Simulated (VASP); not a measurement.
# ZnSe (F-43m) in VASP: further runs

The runs below take ZnSe through single point, with r2SCAN.

All numbers are computed with VASP 6.6.1; they aren't measurements. Logs are shortened: lines on timing, memory, paths and dates and some standing lists are left out, and cuts for length are marked.

**Measured values to compare with.**

From “Alloy Disordering Effects on the Thermal Conductivity and Energy Gap Temperature Dependence of Cd1−xZnxSe Ternary Crystals Grown by the Bridgman Method”, 2023, pmc:10253836, for a bulk crystal of ZnSe at 300 K: band gap 2.695 ± 0.003 eV (an exciton energy, a little under the gap).

How close the calculation comes is told below.

### Step 1. The cell of the first run

Symmetry: F-43m, No. 216, cubic system. The conventional cell has a = 5.668 Å, b = 5.668 Å, c = 5.668 Å, α = 90.00°, β = 90.00°, γ = 90.00°. Zn (site symmetry -43m) has 4 Se at 2.45 Å within 3.2 Å. Se (site symmetry -43m) has 4 Zn at 2.45 Å within 3.2 Å.

### Step 2. Single point, r2SCAN

POSCAR reads:

```
ZnSe
1.0
    0.0000000000      2.8338000000      2.8338000000
    2.8338000000      0.0000000000      2.8338000000
    2.8338000000      2.8338000000      0.0000000000
Zn Se
1 1
Direct
    0.0000000000      0.0000000000      0.0000000000
    0.7500000000      0.7500000000      0.7500000000
```

INCAR.step1 reads:

```
PREC = Accurate ; ENCUT = 550
ISMEAR = 0 ; SIGMA = 0.01
LREAL = False ; LASPH = True
NELM = 120 ; NBANDS = 16
GGA = PE ; ALGO = Normal
EDIFF = 1E-5 ; LWAVE = True
LCHARG = False ; GGA_COMPAT = False
```

INCAR.step2 reads:

```
PREC = Accurate ; ENCUT = 550
EDIFF = 1E-6 ; ISMEAR = 0
SIGMA = 0.01 ; LREAL = False
LASPH = True ; NELM = 120
ALGO = Normal ; ISIF = 2
LWAVE = False ; LCHARG = False
METAGGA = R2SCAN ; LMIXTAU = True
NBANDS = 16 ; ISTART = 1
GGA_COMPAT = False
```

KPOINTS reads:

```
regular mesh
0
Gamma
  5 5 5
```

Potentials or basis: VASP PAW PBE potentials, release 64 (Zn, Se).

On the command line:

```console
$ cat potpaw_PBE.64/Zn/POTCAR potpaw_PBE.64/Se/POTCAR > POTCAR
$ cp INCAR.step1 INCAR
$ mpirun -np 1 vasp_std > vasp.out
$ cp INCAR.step2 INCAR
$ mpirun -np 1 vasp_std > vasp.out
```

OUTCAR:

```text
PREC = Accurate
   ENCUT = 550
   EDIFF = 1E-6
   ISMEAR = 0
   LREAL = False
   LASPH = True
   NELM = 120
   ISIF = 2
   METAGGA = R2SCAN
   ISTART = 1

 ion  position               nearest neighbor table
   1  0.000  0.000  0.000-   2 2.45   2 2.45   2 2.45   2 2.45
   2  0.750  0.750  0.750-   1 2.45   1 2.45   1 2.45   1 2.45

  LATTYP: Found a face centered cubic cell.
 ALAT       =     5.6676000000

  Lattice vectors:

 A1 = (   0.0000000000,   2.8338000000,   2.8338000000)
 A2 = (   2.8338000000,   0.0000000000,   2.8338000000)
 A3 = (   2.8338000000,   2.8338000000,   0.0000000000)

Analysis of symmetry for initial positions (statically):
=====================================================================
 Subroutine PRICEL returns:
 Original cell was already a primitive cell.

 Routine SETGRP: Setting up the symmetry group for a
 face centered cubic supercell.

 Subroutine GETGRP returns: Found 24 space group operations
 (whereof 24 operations were pure point group operations)
 out of a pool of 48 trial point group operations.

The static configuration has the point symmetry T_d .

Analysis of symmetry for dynamics (positions and initial velocities):
=====================================================================
 Subroutine PRICEL returns:
 Original cell was already a primitive cell.

 Routine SETGRP: Setting up the symmetry group for a
 face centered cubic supercell.

 Subroutine GETGRP returns: Found 24 space group operations
 (whereof 24 operations were pure point group operations)
 out of a pool of 48 trial point group operations.

The dynamic configuration has the point symmetry T_d .

 Subroutine INISYM returns: Found 24 space group operations
 (whereof 24 operations are pure point group operations),
 and found     1 'primitive' translations

----------------------------------------------------------------------------------------

                                     Primitive cell

  volume of cell :      45.5132

  direct lattice vectors                    reciprocal lattice vectors
     0.000000000  2.833800000  2.833800000    -0.176441527  0.176441527  0.176441527
     2.833800000  0.000000000  2.833800000     0.176441527 -0.176441527  0.176441527
     2.833800000  2.833800000  0.000000000     0.176441527  0.176441527 -0.176441527

  length of vectors
     4.007598393  4.007598393  4.007598393     0.305605690  0.305605690  0.305605690

  position of ions in fractional coordinates (direct lattice)
     0.000000000  0.000000000  0.000000000
     0.750000000  0.750000000  0.750000000

  ion indices of the primitive-cell ions
   primitive index   ion index
                 1           1
                 2           2

----------------------------------------------------------------------------------------

 KPOINTS: regular mesh

Automatic generation of k-mesh.
 Grid dimensions read from file:
 generate k-points for:    5    5    5

 Generating k-lattice:

  Cartesian coordinates                     Fractional coordinates (reciprocal lattice)
    -0.035288305  0.035288305  0.035288305     0.200000000  0.000000000  0.000000000
     0.035288305 -0.035288305  0.035288305     0.000000000  0.200000000  0.000000000
     0.035288305  0.035288305 -0.035288305     0.000000000  0.000000000  0.200000000

  Length of vectors
     0.061121138  0.061121138  0.061121138

  Shift w.r.t. Gamma in fractional coordinates (k-lattice)
     0.000000000  0.000000000  0.000000000

 Subroutine IBZKPT returns following result:
 ===========================================

 Found     10 irreducible k-points:

 Following reciprocal coordinates:
            Coordinates               Weight
  0.000000  0.000000  0.000000      1.000000
  0.200000  0.000000  0.000000      8.000000
  0.400000  0.000000  0.000000      8.000000
  0.200000  0.200000  0.000000      6.000000
  0.400000  0.200000  0.000000     24.000000
 -0.400000  0.200000  0.000000     24.000000
 -0.200000  0.200000  0.000000     12.000000
  0.400000  0.400000  0.000000      6.000000
 -0.400000  0.400000  0.000000     12.000000
 -0.400000  0.400000  0.200000     24.000000
   k-points           NKPTS =     10   k-points in BZ     NKDIM =     10   number of bands    NBANDS=     16
   number of dos      NEDOS =    301   number of ions     NIONS =      2
   total plane-waves  NPLWV =  32768
   dimension x,y,z NGX =    32 NGY =   32 NGZ =   32
   dimension x,y,z NGXF=    64 NGYF=   64 NGZF=   64
   ions per type =               1   1
   NGX,Y,Z   is equivalent  to a cutoff of  13.27, 13.27, 13.27 a.u.
   NGXF,Y,Z  is equivalent  to a cutoff of  26.55, 26.55, 26.55 a.u.
 SYSTEM =  unknown system
   PREC   = accura    normal or accurate (medium, high low for compatibility)
   ISTART =      1    job   : 0-new  1-cont  2-samecut
   ICHARG =      0    charge: 1-file 2-atom 10-const
   ISPIN  =      1    spin polarized calculation?
   LNONCOLLINEAR =      F non collinear calculations
   LSORBIT =      F    spin-orbit coupling
   LASPH  =      T    aspherical Exc in radial PAW
   ENCUT  =  550.0 eV  40.42 Ry    6.36 a.u.   7.66  7.66  7.66*2*pi/ulx,y,z
   NELM   =    120;   NELMIN=  2; NELMDL=  0     # of ELM steps
   EDIFF  = 0.1E-05   stopping-criterion for ELM
   LREAL  =      F    real-space projection
   EDIFFG = 0.1E-04   stopping-criterion for IOM
   NSW    =      0    number of steps for IOM
   IBRION =     -1    ionic relax: 0-MD 1-quasi-New 2-CG
   NFREE  =      0    steps in history (QN), initial steepest desc. (CG)
   ISIF   =      2    stress and relaxation
   ISYM   =      2    0-nonsym 1-usesym 2-fastsym
   POTIM  = 0.5000    time-step for ionic-motion
   TEBEG  =    0.0;   TEEND  =   0.0 temperature during run
   PSTRESS=    0.0 pullay stress
   NELECT =      18.0000    total number of electrons
   NUPDOWN=      -1.0000    fix difference up-down
   EMIN   =  10.00;   EMAX   =-10.00  energy-range for DOS
   EFERMI =   0.00;   METHOD = LEGACY
   ISMEAR =     0;   SIGMA  =   0.01  broadening in eV -4-tet -1-fermi 0-gaus
   EFERMI_NEDOS =   21; number of points for ismear=-14 and -15
   IALGO  =     38    algorithm
   IMIX   =      4    mixing-type and parameters
     AMIX     =   0.40;   BMIX     =  1.00
     AMIX_MAG =   1.60;   BMIX_MAG =  1.00
  volume/ion in A,a.u.               =      22.76       153.57
  Fermi-wavevector in a.u.,A,eV,Ry     =   1.201673  2.270834 19.647073  1.444019
  Thomas-Fermi vector in A             =   2.337476
   LORBIT       =      0    0 simple, 1 ext, 2 COOP (PROOUT), +10 PAW based schemes
   METAGGA = R2SCAN    functional components
   LHFCALC =     F    Hartree Fock is set to
   AEXX    =    0.0000 exact exchange contribution
   IVDW    =     0    specifies the selected vdW correction
   LEPSILON=     F    determine dielectric tensor
   LRPA    =     F    only Hartree local field effects (RPA)
 non-spin polarized calculation
 Gauss-broadening in eV      SIGMA  =   0.01
  energy-cutoff  :      550.00
  volume of cell :       45.51
 maximum number of plane-waves:      1363
   NGX = 15   NGY = 15   NGZ = 15

 number of electron      17.9999991 magnetization

 Free energy of the ion-electron system (eV)
  ---------------------------------------------------
  ext. energy  EPLUGINS =         0.00000000
  ---------------------------------------------------
  free energy    TOTEN  =       -24.89452003 eV

  energy without entropy =      -24.89452003  energy(sigma->0) =      -24.89452003

 E-fermi :   1.3557     XC(G=0):  -9.9167

 val. band max:        1.3061976271   @ k =   0.0000   0.0000   0.0000
 cond. band min:       3.1700933560   @ k =   0.0000   0.0000   0.0000
 fundamental gap:      1.8638957290
 Fermi energy:         1.3556552821

 k-point     1 :       0.0000    0.0000    0.0000
  band No.  band energies     occupation
      1     -12.4055      2.00000
      2      -5.3958      2.00000
      3      -5.3958      2.00000
      4      -5.3958      2.00000
      5      -4.9886      2.00000
      6      -4.9886      2.00000
[... 8 lines left out ...]
     15      13.3295      0.00000
     16      13.3295      0.00000

 k-point     2 :       0.2000    0.0000    0.0000
  band No.  band energies     occupation
      1     -12.1526      2.00000
      2      -5.3603      2.00000
      3      -5.3575      2.00000
      4      -5.3575      2.00000
      5      -4.9901      2.00000
      6      -4.9901      2.00000
[... 8 lines left out ...]
     15      12.2329      0.00000
     16      12.8895      0.00000

 k-point     3 :       0.4000    0.0000    0.0000
  band No.  band energies     occupation
      1     -11.6805      2.00000
      2      -5.3070      2.00000
      3      -5.3070      2.00000
      4      -5.0510      2.00000
      5      -4.9762      2.00000
      6      -4.9762      2.00000
[... 8 lines left out ...]
     15      13.8580      0.00000
     16      13.8580      0.00000

 k-point     4 :       0.2000    0.2000    0.0000
  band No.  band energies     occupation
      1     -12.0678      2.00000
      2      -5.4023      2.00000
      3      -5.3181      2.00000
      4      -5.3181      2.00000
      5      -5.0118      2.00000
      6      -4.9713      2.00000
[... 8 lines left out ...]
     15      13.9148      0.00000
     16      14.7588      0.00000

 k-point     5 :       0.4000    0.2000    0.0000
  band No.  band energies     occupation
      1     -11.6589      2.00000
      2      -5.3254      2.00000
      3      -5.2529      2.00000
      4      -5.1907      2.00000
      5      -4.9736      2.00000
      6      -4.9606      2.00000
[... 8 lines left out ...]
     15      14.9671      0.00000
     16      15.0278      0.00000

 k-point     6 :      -0.4000    0.2000    0.0000
  band No.  band energies     occupation
      1     -11.4810      2.00000
      2      -5.2874      2.00000
      3      -5.2503      2.00000
      4      -5.0172      2.00000
      5      -4.9806      2.00000
      6      -4.8151      2.00000
[... 8 lines left out ...]
     15      13.4249      0.00000
     16      15.1034      0.00000

 k-point     7 :      -0.2000    0.2000    0.0000
  band No.  band energies     occupation
      1     -11.8177      2.00000
      2      -5.3102      2.00000
      3      -5.3027      2.00000
      4      -5.2549      2.00000
      5      -5.0046      2.00000
      6      -4.9641      2.00000
[... 8 lines left out ...]
     15      14.0571      0.00000
     16      15.2091      0.00000

 k-point     8 :       0.4000    0.4000    0.0000
  band No.  band energies     occupation
      1     -11.4343      2.00000
      2      -5.3492      2.00000
      3      -5.1611      2.00000
      4      -5.1611      2.00000
      5      -4.9433      2.00000
      6      -4.9161      2.00000
[... 8 lines left out ...]
     15      15.4311      0.00000
     16      17.6516      0.00000

 k-point     9 :      -0.4000    0.4000    0.0000
  band No.  band energies     occupation
      1     -11.3194      2.00000
      2      -5.2966      2.00000
      3      -5.1591      2.00000
      4      -5.0961      2.00000
      5      -4.9582      2.00000
      6      -4.7384      2.00000
[... 8 lines left out ...]
     15      14.4833      0.00000
     16      17.1041      0.00000

 k-point    10 :      -0.4000    0.4000    0.2000
  band No.  band energies     occupation
      1     -11.3848      2.00000
      2      -5.2696      2.00000
      3      -5.2086      2.00000
      4      -5.0690      2.00000
      5      -4.9806      2.00000
      6      -4.7957      2.00000
[... 8 lines left out ...]
     15      14.5911      0.00000
     16      17.2637      0.00000

------------------------ aborting loop because EDIFF is reached ----------------------------------------

  FORCE on cell =-STRESS in cart. coord.  units (eV):
  Direction    XX          YY          ZZ          XY          YZ          ZX
  --------------------------------------------------------------------------------------
  -------------------------------------------------------------------------------------
  Total        0.0265106      0.0265106      0.0265106      0.0000000      0.0000000     -0.0000000
  in kB        0.9332400      0.9332400      0.9332400      0.0000000      0.0000000     -0.0000000
  external PRESSURE =       0.9332400 kB  Pullay stress =       0.0000000 kB

 VOLUME and BASIS-vectors are now :
 -----------------------------------------------------------------------------
  energy-cutoff  :      550.00
  volume of cell :       45.51
      direct lattice vectors                 reciprocal lattice vectors
     0.000000000  2.833800000  2.833800000    -0.176441527  0.176441527  0.176441527
     2.833800000  0.000000000  2.833800000     0.176441527 -0.176441527  0.176441527
     2.833800000  2.833800000  0.000000000     0.176441527  0.176441527 -0.176441527

 POSITION                                       TOTAL-FORCE (eV/Angst)
 -----------------------------------------------------------------------------------
      0.00000      0.00000      0.00000         0.000000     -0.000000      0.000000
      4.25070      4.25070      4.25070        -0.000000      0.000000     -0.000000
 -----------------------------------------------------------------------------------
    total drift:                               -0.000000     -0.000000     -0.000000

  FREE ENERGIE OF THE ION-ELECTRON SYSTEM (eV)
  ---------------------------------------------------
  free  energy   TOTEN  =       -24.8945200313 eV

  energy  without entropy=      -24.8945200313  energy(sigma->0) =      -24.89452003
```

It took 28 s on 1 thread of Intel Xeon Platinum 8375C at 2.90GHz (Ice Lake), shared host; peak memory 0.19 GiB.

What came out:

* Free energy: -24.8945 eV
* Pressure: 0.1 GPa
* Band gap on the k mesh: 1.86 eV

Caveat: the PAW data sets were made with another functional, which shifts forces and pressure a little.

### Step 3. Single point, r2SCAN

POSCAR is that of step 2.

INCAR.step1 reads:

```
SYSTEM = ZnSe
PREC = Accurate
ENCUT = 550
ISMEAR = 0
SIGMA = 0.01
LREAL = .FALSE.
LASPH = .TRUE.
NELM = 120
NBANDS = 16
GGA = PE
ALGO = Normal
EDIFF = 1E-5
LWAVE = .TRUE.
LCHARG = .FALSE.
GGA_COMPAT = .FALSE.
```

INCAR.step2 reads:

```
SYSTEM = ZnSe
PREC = Accurate
ENCUT = 550
EDIFF = 1E-6
ISMEAR = 0
SIGMA = 0.01
LREAL = .FALSE.
LASPH = .TRUE.
NELM = 120
ALGO = Normal
ISIF = 2
LWAVE = .FALSE.
LCHARG = .FALSE.
METAGGA = R2SCAN
LMIXTAU = .TRUE.
NBANDS = 16
ISTART = 1
GGA_COMPAT = .FALSE.
```

KPOINTS reads:

```
regular mesh
0
G
  5 5 5
  0 0 0
```

Potentials or basis: VASP PAW PBE potentials, release 64 (Zn, Se).

On the command line:

```console
$ cat potpaw_PBE.64/Zn/POTCAR potpaw_PBE.64/Se/POTCAR > POTCAR
$ cp INCAR.step1 INCAR
$ mpirun -np 1 vasp_std > vasp.out
$ cp INCAR.step2 INCAR
$ mpirun -np 1 vasp_std > vasp.out
```

It took 28 s on 1 thread of Intel Xeon Platinum 8375C at 2.90GHz (Ice Lake), shared host; peak memory 0.19 GiB.

The run converged. Its results:

| Quantity | Value |
| --- | --- |
| Free energy | -24.8945 eV |
| Pressure | 0.1 GPa |
| Band gap on the k mesh | 1.86 eV |

Levels at points of the mesh, in eV from the valence-band top:
```tsv
k point	band 5	band 6	band 7	band 8	band 9	band 10	band 11	band 12	band 13	band 14
(0.00, 0.00, 0.00)	-6.29	-6.29	0.00	0.00	0.00	1.86	6.31	6.31	6.31	10.58
```

Caveat: the PAW data sets were made with another functional, which shifts forces and pressure a little.

### Step 4. Against experiment

Step 2. A measured gap of ZnSe is 2.695 eV (an exciton energy, a little under the gap; 300 K; “Alloy Disordering Effects on the Thermal Conductivity and Energy Gap Temperature Dependence of Cd1−xZnxSe Ternary Crystals Grown by the Bridgman Method”, 2023, pmc:10253836); the calculated 1.86 eV misses it by -0.83 eV. Spin-orbit coupling on Se is left out. The value is that of r2SCAN, without temperature or zero-point motion.

Step 3. Against the measured gap of ZnSe, 2.695 eV (an exciton energy, a little under the gap; 300 K; “Alloy Disordering Effects on the Thermal Conductivity and Energy Gap Temperature Dependence of Cd1−xZnxSe Ternary Crystals Grown by the Bridgman Method”, 2023, pmc:10253836), the calculated 1.86 eV is off by -0.83 eV. Spin-orbit coupling on Se is left out. The value is that of r2SCAN, without temperature or zero-point motion.
